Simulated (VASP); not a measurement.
# Ga2Pt (Fm-3m) in VASP: notebook

Runs on Ga2Pt. Level: r2SCAN+D3(BJ). Tasks: single point.

All numbers are computed with VASP 6.6.1; they aren't measurements. Logs are shortened: lines on timing, memory, paths and dates and some standing lists are left out, and cuts for length are marked.

**1. The cell of the first run**

It takes space group Fm-3m (No. 225, cubic). Conventional cell: a = 5.911 Å, b = 5.911 Å, c = 5.911 Å, α = 90.00°, β = 90.00°, γ = 90.00°. Within 3.4 Å of Ga (site symmetry -43m) lie 4 Pt at 2.56 Å and 6 Ga at 2.96 Å. Pt (site symmetry m-3m) has 8 Ga at 2.56 Å within 3.4 Å.

**2. Single point, r2SCAN+D3(BJ)**

POSCAR reads:

```
Ga2Pt
1.0
    0.0000000000      2.9555000000      2.9555000000
    2.9555000000      0.0000000000      2.9555000000
    2.9555000000      2.9555000000      0.0000000000
Ga Pt
2 1
Direct
    0.2500000000      0.2500000000      0.2500000000
    0.7500000000      0.7500000000      0.7500000000
    0.0000000000      0.0000000000      0.0000000000
```

INCAR.step1 reads:

```
SYSTEM = Ga2Pt
ALGO     = Normal         ! electronic algorithm
EDIFF    = 1E-4           ! SCF threshold, eV
ENCUT    = 520            ! plane-wave cutoff, eV
GGA      = PE             ! functional
ISMEAR   = 1              ! smearing method
LASPH    = .True.         ! aspherical terms in the spheres
LCHARG   = .False.        ! write CHGCAR
LREAL    = .False.        ! projectors in reciprocal space
LWAVE    = .True.         ! write WAVECAR
NBANDS   = 25             ! bands
NELM     = 80             ! most SCF steps
PREC     = Accurate       ! precision mode
SIGMA    = 0.1            ! smearing width, eV
```

INCAR.step2 reads:

```
SYSTEM = Ga2Pt
ALGO     = Normal         ! electronic algorithm
EDIFF    = 1E-6           ! SCF threshold, eV
ENCUT    = 520            ! plane-wave cutoff, eV
ISIF     = 2              ! what is computed and relaxed
ISMEAR   = 1              ! smearing method
ISTART   = 1            
IVDW     = 12             ! dispersion correction
LASPH    = .True.         ! aspherical terms in the spheres
LCHARG   = .True.         ! write CHGCAR
LELF     = .True.         ! ELF
LMIXTAU  = .True.       
LREAL    = .False.        ! projectors in reciprocal space
LVHAR    = .True.       
LWAVE    = .False.        ! write WAVECAR
METAGGA  = R2SCAN         ! meta-GGA
NBANDS   = 25             ! bands
NELM     = 80             ! most SCF steps
PREC     = Accurate       ! precision mode
SIGMA    = 0.1            ! smearing width, eV
VDW_A1   = 0.49484001   
VDW_A2   = 5.73083694   
VDW_S6   = 1.0          
VDW_S8   = 0.78981345
```

KPOINTS reads:

```
k-points
0
Gamma
  9 9 9
  0 0 0
```

Potentials or basis: VASP PAW PBE potentials, release 64 (Ga_d, Pt).

On the command line:

```console
$ cat potpaw_PBE.64/Ga_d/POTCAR potpaw_PBE.64/Pt/POTCAR > POTCAR
$ cp INCAR.step1 INCAR
$ mpirun -np 1 vasp_std > vasp.out
$ cp INCAR.step2 INCAR
$ mpirun -np 1 vasp_std > vasp.out
```

OUTCAR:

```text
SYSTEM = Ga2Pt
   EDIFF = 1E-6
   ENCUT = 520
   ISIF = 2
   ISMEAR = 1
   ISTART = 1
   IVDW = 12
   LASPH = .True.
   LREAL = .False.
   METAGGA = R2SCAN
   NELM = 80
   PREC = Accurate
 IVDW          = 12

 ion  position               nearest neighbor table
   1  0.250  0.250  0.250-   3 2.56   3 2.56   3 2.56   3 2.56
   2  0.750  0.750  0.750-   3 2.56   3 2.56   3 2.56   3 2.56
   3  0.000  0.000  0.000-   2 2.56   2 2.56   2 2.56   1 2.56   1 2.56   1 2.56   2 2.56   1 2.56

  LATTYP: Found a face centered cubic cell.
 ALAT       =     5.9110000000

  Lattice vectors:

 A1 = (   0.0000000000,   2.9555000000,   2.9555000000)
 A2 = (   2.9555000000,   0.0000000000,   2.9555000000)
 A3 = (   2.9555000000,   2.9555000000,   0.0000000000)

Analysis of symmetry for initial positions (statically):
=====================================================================
 Subroutine PRICEL returns:
 Original cell was already a primitive cell.

 Routine SETGRP: Setting up the symmetry group for a
 face centered cubic supercell.

 Subroutine GETGRP returns: Found 48 space group operations
 (whereof 48 operations were pure point group operations)
 out of a pool of 48 trial point group operations.

The static configuration has the point symmetry O_h .

Analysis of symmetry for dynamics (positions and initial velocities):
=====================================================================
 Subroutine PRICEL returns:
 Original cell was already a primitive cell.

 Routine SETGRP: Setting up the symmetry group for a
 face centered cubic supercell.

 Subroutine GETGRP returns: Found 48 space group operations
 (whereof 48 operations were pure point group operations)
 out of a pool of 48 trial point group operations.

The dynamic configuration has the point symmetry O_h .

 Subroutine INISYM returns: Found 48 space group operations
 (whereof 48 operations are pure point group operations),
 and found     1 'primitive' translations

----------------------------------------------------------------------------------------

                                     Primitive cell

  volume of cell :      51.6325

  direct lattice vectors                    reciprocal lattice vectors
     0.000000000  2.955500000  2.955500000    -0.169176112  0.169176112  0.169176112
     2.955500000  0.000000000  2.955500000     0.169176112 -0.169176112  0.169176112
     2.955500000  2.955500000  0.000000000     0.169176112  0.169176112 -0.169176112

  length of vectors
     4.179708184  4.179708184  4.179708184     0.293021622  0.293021622  0.293021622

  position of ions in fractional coordinates (direct lattice)
     0.250000000  0.250000000  0.250000000
     0.750000000  0.750000000  0.750000000
     0.000000000  0.000000000  0.000000000

  ion indices of the primitive-cell ions
   primitive index   ion index
                 1           1
                 2           2
                 3           3

----------------------------------------------------------------------------------------

 KPOINTS: k-points

Automatic generation of k-mesh.
 Grid dimensions read from file:
 generate k-points for:    9    9    9

 Generating k-lattice:

  Cartesian coordinates                     Fractional coordinates (reciprocal lattice)
    -0.018797346  0.018797346  0.018797346     0.111111111  0.000000000  0.000000000
     0.018797346 -0.018797346  0.018797346     0.000000000  0.111111111  0.000000000
     0.018797346  0.018797346 -0.018797346     0.000000000  0.000000000  0.111111111

  Length of vectors
     0.032557958  0.032557958  0.032557958

  Shift w.r.t. Gamma in fractional coordinates (k-lattice)
     0.000000000  0.000000000  0.000000000

 Subroutine IBZKPT returns following result:
 ===========================================

 Found     35 irreducible k-points:

 Following reciprocal coordinates:
            Coordinates               Weight
  0.000000  0.000000  0.000000      1.000000
  0.111111  0.000000  0.000000      8.000000
  0.222222  0.000000  0.000000      8.000000
  0.333333  0.000000  0.000000      8.000000
  0.444444  0.000000  0.000000      8.000000
  0.111111  0.111111  0.000000      6.000000
[... 16 lines left out ...]
 -0.333333  0.333333  0.000000     12.000000
  0.444444  0.444444  0.000000      6.000000
 [... further k-points ...]
   k-points           NKPTS =     35   k-points in BZ     NKDIM =     35   number of bands    NBANDS=     25
   number of dos      NEDOS =    301   number of ions     NIONS =      3
   total plane-waves  NPLWV =  32768
   dimension x,y,z NGX =    32 NGY =   32 NGZ =   32
   dimension x,y,z NGXF=    64 NGYF=   64 NGZF=   64
   ions per type =               2   1
   NGX,Y,Z   is equivalent  to a cutoff of  12.73, 12.73, 12.73 a.u.
   NGXF,Y,Z  is equivalent  to a cutoff of  25.46, 25.46, 25.46 a.u.
 SYSTEM =  Ga2Pt
   PREC   = accura    normal or accurate (medium, high low for compatibility)
   ISTART =      1    job   : 0-new  1-cont  2-samecut
   ICHARG =      0    charge: 1-file 2-atom 10-const
   ISPIN  =      1    spin polarized calculation?
   LNONCOLLINEAR =      F non collinear calculations
   LSORBIT =      F    spin-orbit coupling
   LASPH  =      T    aspherical Exc in radial PAW
   ENCUT  =  520.0 eV  38.22 Ry    6.18 a.u.   7.77  7.77  7.77*2*pi/ulx,y,z
   NELM   =     80;   NELMIN=  2; NELMDL=  0     # of ELM steps
   EDIFF  = 0.1E-05   stopping-criterion for ELM
   LREAL  =      F    real-space projection
   EDIFFG = 0.1E-04   stopping-criterion for IOM
   NSW    =      0    number of steps for IOM
   IBRION =     -1    ionic relax: 0-MD 1-quasi-New 2-CG
   NFREE  =      0    steps in history (QN), initial steepest desc. (CG)
   ISIF   =      2    stress and relaxation
   ISYM   =      2    0-nonsym 1-usesym 2-fastsym
   POTIM  = 0.5000    time-step for ionic-motion
   TEBEG  =    0.0;   TEEND  =   0.0 temperature during run
   PSTRESS=    0.0 pullay stress
   NELECT =      36.0000    total number of electrons
   NUPDOWN=      -1.0000    fix difference up-down
   EMIN   =  10.00;   EMAX   =-10.00  energy-range for DOS
   EFERMI =   0.00;   METHOD = LEGACY
   ISMEAR =     1;   SIGMA  =   0.10  broadening in eV -4-tet -1-fermi 0-gaus
   EFERMI_NEDOS =   21; number of points for ismear=-14 and -15
   IALGO  =     38    algorithm
   IMIX   =      4    mixing-type and parameters
     AMIX     =   0.40;   BMIX     =  1.00
     AMIX_MAG =   1.60;   BMIX_MAG =  1.00
  volume/ion in A,a.u.               =      17.21       116.14
  Fermi-wavevector in a.u.,A,eV,Ry     =   1.451670  2.743259 28.672198  2.107347
  Thomas-Fermi vector in A             =   2.569141
   LORBIT       =      0    0 simple, 1 ext, 2 COOP (PROOUT), +10 PAW based schemes
   METAGGA = R2SCAN    functional components
   LHFCALC =     F    Hartree Fock is set to
   AEXX    =    0.0000 exact exchange contribution
   IVDW    =    12    specifies the selected vdW correction
   LEPSILON=     F    determine dielectric tensor
   LRPA    =     F    only Hartree local field effects (RPA)
 non-spin polarized calculation
 Methfessel and Paxton  Order N= 1 SIGMA  =   0.10
  energy-cutoff  :      520.00
  volume of cell :       51.63
 maximum number of plane-waves:      1411
   NGX = 15   NGY = 15   NGZ = 15

 number of electron      36.0000021 magnetization

 Free energy of the ion-electron system (eV)
  ---------------------------------------------------
  ext. energy  EPLUGINS =         0.00000000
  ---------------------------------------------------
  free energy    TOTEN  =       -76.29414718 eV

  energy without entropy =      -76.29416730  energy(sigma->0) =      -76.29415389

 E-fermi :   7.1859     XC(G=0): -12.7908

 val. band max:        7.1371606804   @ k =   0.4444   0.3333   0.1111
 cond. band min:       7.2008283205   @ k =   0.3333   0.2222   0.1111
 fundamental gap:      0.0636676401
 Fermi energy:         7.1859446126

 k-point     1 :       0.0000    0.0000    0.0000
  band No.  band energies     occupation
      1      -8.4586      2.00000
      2      -8.4586      2.00000
      3      -8.3468      2.00000
      4      -8.3468      2.00000
      5      -8.3467      2.00000
      6      -8.1673      2.00000
[... 17 lines left out ...]
     24      13.7991      0.00000
     25      13.7991      0.00000

 k-point     2 :       0.1111    0.0000    0.0000
  band No.  band energies     occupation
      1      -8.4453      2.00000
      2      -8.4453      2.00000
      3      -8.3502      2.00000
      4      -8.3414      2.00000
      5      -8.3414      2.00000
      6      -8.1723      2.00000
[... 17 lines left out ...]
     24      14.1935      0.00000
     25      14.1955      0.00000

 k-point     3 :       0.2222    0.0000    0.0000
  band No.  band energies     occupation
      1      -8.4074      2.00000
      2      -8.4074      2.00000
      3      -8.3519      2.00000
      4      -8.3261      2.00000
      5      -8.3260      2.00000
      6      -8.1870      2.00000
[... 17 lines left out ...]
     24      15.0196      0.00000
     25      15.5391      0.00000

 k-point     4 :       0.3333    0.0000    0.0000
  band No.  band energies     occupation
      1      -8.3502      2.00000
      2      -8.3502      2.00000
      3      -8.3395      2.00000
      4      -8.3028      2.00000
      5      -8.3027      2.00000
      6      -8.2099      2.00000
[... 17 lines left out ...]
     24      16.1634      0.00000
     25      17.1105      0.00000
[... 477 lines left out ...]
 k-point    22 :      -0.4444    0.3333    0.0000
  band No.  band energies     occupation
      1      -8.3873      2.00000
      2      -8.3737      2.00000
      3      -8.3331      2.00000
      4      -8.2619      2.00000
      5      -8.2572      2.00000
      6      -8.2506      2.00000
[... 17 lines left out ...]
     24      17.7120      0.00000
     25      18.9344      0.00000

 k-point    23 :      -0.3333    0.3333    0.0000
  band No.  band energies     occupation
      1      -8.3586      2.00000
      2      -8.3438      2.00000
      3      -8.3293      2.00000
      4      -8.2939      2.00000
      5      -8.2636      2.00000
      6      -8.2374      2.00000
[... 17 lines left out ...]
     24      17.0432      0.00000
     25      18.1841      0.00000

 k-point    24 :       0.4444    0.4444    0.0000
  band No.  band energies     occupation
      1      -8.4253      2.00000
      2      -8.4106      2.00000
      3      -8.3235      2.00000
      4      -8.2692      2.00000
      5      -8.2692      2.00000
      6      -8.2292      2.00000
[... 17 lines left out ...]
     24      18.0901      0.00000
     25      18.8106      0.00000

 [... further k-points ...]

------------------------ aborting loop because EDIFF is reached ----------------------------------------

 Edisp (eV)   -0.61733

 E8    (eV) :    -0.2285

  FORCE on cell =-STRESS in cart. coord.  units (eV):
  Direction    XX          YY          ZZ          XY          YZ          ZX
  --------------------------------------------------------------------------------------
  -------------------------------------------------------------------------------------
  Total      -0.09678    -0.09678    -0.09678     0.00000     0.00000     0.00000
  in kB      -3.00310    -3.00310    -3.00310     0.00000     0.00000     0.00000
  external pressure =       -3.00 kB  Pullay stress =        0.00 kB

 VOLUME and BASIS-vectors are now :
 -----------------------------------------------------------------------------
  energy-cutoff  :      520.00
  volume of cell :       51.63
      direct lattice vectors                 reciprocal lattice vectors
     0.000000000  2.955500000  2.955500000    -0.169176112  0.169176112  0.169176112
     2.955500000  0.000000000  2.955500000     0.169176112 -0.169176112  0.169176112
     2.955500000  2.955500000  0.000000000     0.169176112  0.169176112 -0.169176112

 POSITION                                       TOTAL-FORCE (eV/Angst)
 -----------------------------------------------------------------------------------
      1.47775      1.47775      1.47775         0.000000      0.000000     -0.000000
      4.43325      4.43325      4.43325        -0.000000     -0.000000      0.000000
      0.00000      0.00000      0.00000        -0.000000     -0.000000      0.000000
 -----------------------------------------------------------------------------------
    total drift:                               -0.000000     -0.000000      0.000000

  FREE ENERGIE OF THE ION-ELECTRON SYSTEM (eV)
  ---------------------------------------------------
  free  energy   TOTEN  =       -76.9114757005 eV

  energy  without entropy=      -76.9114958246  energy(sigma->0) =      -76.91148241
```

Run time: 55 s. Hardware: 1 thread of Intel Xeon 6975P-C (Granite Rapids), shared host; peak memory 0.22 GiB.

What came out:

```
Free energy                : -76.9115 eV
Pressure                   : -0.3 GPa
Band gap on the k mesh     : zero (bands 18 and 19 overlap by 7.14 eV)
Dispersion energy per atom : -0.206 eV
```

Caveat: the PAW data sets were made with another functional, which shifts forces and pressure a little; spin-orbit coupling is left out, which moves the levels of the heavy elements.

(Part 1 of 3 ends here.)
